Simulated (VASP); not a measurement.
# ZnCu2SnS4: formation energy of Sn on the Cu site, part 2 of 2

How easily does Sn on the Cu site form in ZnCu2SnS4? The host is relaxed first, then a supercell is run with and without the defect. The start is a cell from a database of measured crystal structures.

VASP 6.6.1, plane waves and PAW; the level of theory is named at each step.

So far. Step 5 (Reference Cu): The run ended after 9 ionic steps, 0.000 eV above its first step, once forces and stress met EDIFFG = -0.02. Step 5 (Reference Cu): Energy at zero smearing: -3.72707 eV.

## (7) Going on with the relaxation

The relaxation goes on from where it stopped.

The input, INCAR:

```
SYSTEM = Zn4Cu7Sn5S16
PREC = Normal
ENCUT = 300
EDIFF = 1E-05
NELM = 120
ISMEAR = 1
SIGMA = 0.2
LREAL = Auto
ALGO = Fast
GGA = PE
NBANDS = 144
LASPH = .TRUE.
LORBIT = 11
LWAVE = False
LCHARG = .TRUE.
KPAR = 4
IBRION = 2
NSW = 50
ISIF = 2
EDIFFG = -0.03
POTIM = 0.25
MAXMIX = 40
ISYM = 2
```

The input, POSCAR:

```
Zn4Cu7Sn5S16
1.0
    0.0000000000      0.0000000000     10.9167543970
    5.4710511328     -5.4710511312      0.0000000000
    5.4710511312      5.4710511328    -10.9167543970
Sn Zn Cu S
5 4 7 16
Direct
    0.4989815933      0.0049509435      0.9897867542
    0.4957561044      0.0102132458      0.5049509435
    0.9858542174      0.4897867542      0.9950490565
    0.0194080849      0.4950490565      0.5102132458
    0.5000000000      0.7500000000      0.2500000000
    0.4908307656      0.2500000000      0.2500000000
    0.5000000000      0.2500000000      0.7500000000
    0.0000000000      0.7500000000      0.2500000000
    0.0091692344      0.7500000000      0.7500000000
    0.5003069919      0.7500000000      0.7500000000
    0.9996930081      0.2500000000      0.2500000000
    0.0000000000      0.2500000000      0.7500000000
    0.9949204775      0.0099105222      0.0007598995
    0.0157499442      0.9992401005      0.5099105222
    0.4959288998      0.5007598995      0.9900894778
    0.4934006784      0.4900894778      0.4992401005
    0.6568611462      0.0339545552      0.2640085184
    0.6324172641      0.9988172211      0.7679151345
    0.1330044408      0.4960296965      0.2651596206
    0.1357120496      0.4940452758      0.7658933667
    0.6411019274      0.7359914816      0.5339545552
    0.6281848763      0.7348403794      0.9960296965
    0.1343150915      0.2320848655      0.4988172211
    0.1242265930      0.2341066333      0.9940452758
    0.1026851997      0.0039703035      0.2348403794
    0.1039253161      0.0059547242      0.7341066333
    0.6288441095      0.4660454448      0.2359914816
    0.5965869952      0.5011827789      0.7320848655
    0.6366806492      0.2679151345      0.0011827789
    0.6361360413      0.2658933667      0.5059547242
    0.0731928169      0.7640085184      0.9660454448
    0.1361254832      0.7651596206      0.5039703035
```

The input, KPOINTS:

```
Automatic mesh
0
Gamma
4 4 4
0 0 0
```

PAW data sets: Sn, Zn, Cu and S (PBE family, release 64).

Run with:

```sh
mpirun -np 4 vasp_std
```

Run time: 43 min. Hardware: 4 MPI ranks of AMD EPYC 7R43, shared host; peak memory 2.8 GiB; 2.8 h of CPU time.

This run has no spin polarisation, so a moment on Cu, if there is one, isn't seen. Its electron count is odd, so without a moment it is a metal by construction.

The steps of the relaxation:

```
step  energy less that of the first step (eV)  largest force (eV/Å)
   1                                   0.0000                0.1287
   2                                  -0.0016                0.1112
   3                                  -0.0050                0.0632
   4                                  -0.0064                0.1433
   5                                  -0.0067                0.1090
   6                                  -0.0084                0.0973
   7                                  -0.0120                0.0558
   8                                  -0.0129                0.0846
   9                                  -0.0135                0.0646
  10                                  -0.0152                0.0505
  11                                  -0.0174                0.0459
  12                                  -0.0188                0.0270
```

The atoms that moved most (Å):

```
atom      dx      dy      dz  length
 Zn6   0.000   0.000   0.064   0.064
 Zn9   0.000   0.000  -0.064   0.064
 S21  -0.004  -0.027  -0.032   0.042
 S17  -0.027   0.004   0.032   0.042
 S31   0.004   0.027  -0.032   0.042
 S27   0.027  -0.004   0.032   0.042
 Sn4  -0.002   0.029   0.025   0.038
 Sn2   0.029   0.002  -0.025   0.038
```

Final coordinates:

```xyz
32
Lattice="0.0000 0.0000 10.9168 5.4711 -5.4711 0.0000 5.4711 5.4711 -10.9168" Properties=species:S:1:pos:R:3 pbc="T T T"
Sn    5.4445    5.3594   -5.3333
Sn    2.8472    2.7090   -0.1251
Sn    8.0950    2.7621   -0.1251
Sn    5.4976    0.1116   -5.3333
Sn    5.4711   -2.7355    2.7292
Zn    2.7355    0.0000    2.6928
Zn    5.4711    2.7355   -2.7292
Zn    5.4711   -2.7355   -2.7292
Zn    8.2066    0.0000   -8.1512
Cu    8.2066    0.0000   -2.7459
Cu    2.7355    0.0000    8.2042
Cu    5.4711    2.7355   -8.1876
Cu    0.0801   -0.0503   10.8530
Cu    8.2569   -2.6554   -5.3946
Cu    8.1563    2.6554   -5.3946
Cu    5.3909    0.0503   -0.0638
S     1.6033    1.2626    4.3205
S     9.6865   -1.2394   -1.4912
S     4.1599   -1.2717   -1.4440
S     6.8995    1.4717   -6.8936
S     6.9440   -1.1322    1.1379
S     9.4782    1.4244   -4.0144
S     3.9749    1.4799   -3.9672
S     6.7349    4.1640   -9.4815
S     1.3111    1.2717   -1.4440
S     4.0426    3.9993   -6.8936
S     3.8678   -1.2626    4.3205
S     6.7267    1.2394   -1.4912
S     1.4961   -1.4799    6.9496
S     4.2072    1.3071    1.4353
S     9.4692    1.1322   -9.7789
S     6.9349   -1.4244   -4.0144
```

Numbers from this step:

```yaml
electronic_cycles: 110
electrons: 241
free_energy_toten: -128.3404 eV
energy_at_zero_smearing: -128.3442 eV
fermi_energy: 5.174 eV
```

Valence density in the ac plane at fractional y = 0.750, through the centre, with atoms of Sn and Zn and Cu and S within 0.45 Å of it. It is the smooth field of the valence electrons, not physical close to the nuclei.

Ten steps, logarithmic in the rise over the least value, from '0' (0 e/Å³) to '9' (15 e/Å³), each cell a mean:
```
4323431100000012343343210000012
4344211000000123444431100000124
4432211000000123333221100001234
3344311000001122344321000011233
6885210000001125786311000011223
9973100000001379974100000011258
8621000000113799731000001112589
3100000011235764210000122223676
0000011233333211000112333323321
0001233443211000001344443211100
0123444432100000123433432100000
1234234310000001343234210000000
2443443100000012444432100000001
3444321000000123443221100000012
3333211000000122222211100000112
2344211000000112221221000000112
6875210000000111111211000000113
9962100000001110011110000001258
8521000000111100111000000012589
2100000011121111110000011124675
0000011122222111000001222223321
0001223322111100000123443221100
0123444321100000012344442100000
2344443210000000134324421000001
```
Columns run along a (10.9 Å), rows up along c (13.4 Å). Atoms in or near the plane, at fractional coordinates: Sn at (0.50, 0.25), Zn at (0.00, 0.25), Zn at (0.00, 0.75), Cu at (0.50, 0.75), S at (0.64, 0.53), S at (0.63, 0.00), S at (0.07, 0.97), S at (0.14, 0.50).

The run ended after 12 ionic steps, 0.019 eV below its first step, once the forces on the free atoms met EDIFFG = -0.03.

The 4 first neighbours (S) lie 2.32 Å from the site in the perfect crystal and 2.70 Å on average from the atom on it after the relaxation (+16.3 %).

## (8) Putting the energies together

This step: point defect, PBE; plane waves and PAW (VASP 6.6.1).

No new run; the numbers come from the runs before.

This step gave:

```
formation energy of the neutral defect : 2.116 eV
```

Formation energy:

```
formation energy (eV)  largest move (Å)
                2.116            0.3851
```

The formation energy is the energy of the relaxed defect cell less that of the perfect cell, with each removed atom booked to its reference and each added atom taken from it.

References, in eV an atom: Sn -3.796 (crystal I4_1/amd) and Cu -3.727 (crystal Fm-3m). They were run at the supercell's cutoff and functional, without U, and count both elements from their own phases.

## (9) Outcome

```
formation energy at charge 0 : 2.116 eV
```

**Reading.** Sn on the Cu site costs 2.12 eV, with every exchanged atom at the energy of its element. The 4 first neighbours (S) lie 2.32 Å from the site in the perfect crystal and 2.70 Å on average from the atom on it after the relaxation (+16.3 %). With metallic smearing the value can move by tenths of an eV with the k mesh. The supercell of 32 atoms is small, so interactions between images remain.

[Lines on the potential files, build, host, timing and source positions are cut from VASP's logs without a mark.]

[Logs are printed without paths, hosts, clocks, repeated set-up lines and the standing remarks that a program may print on its own settings, such as how far it seeks lower states.]

[Hosts, paths, dates, database ids (printed as entryN), source tags and the programs' standing remarks are cut or masked in the printed files.]

[In band tables of VASP the shares of atoms and orbitals are scaled to a sum of 1 inside the atoms' spheres.]

[Runs that stopped without an error message from VASP are left out.]
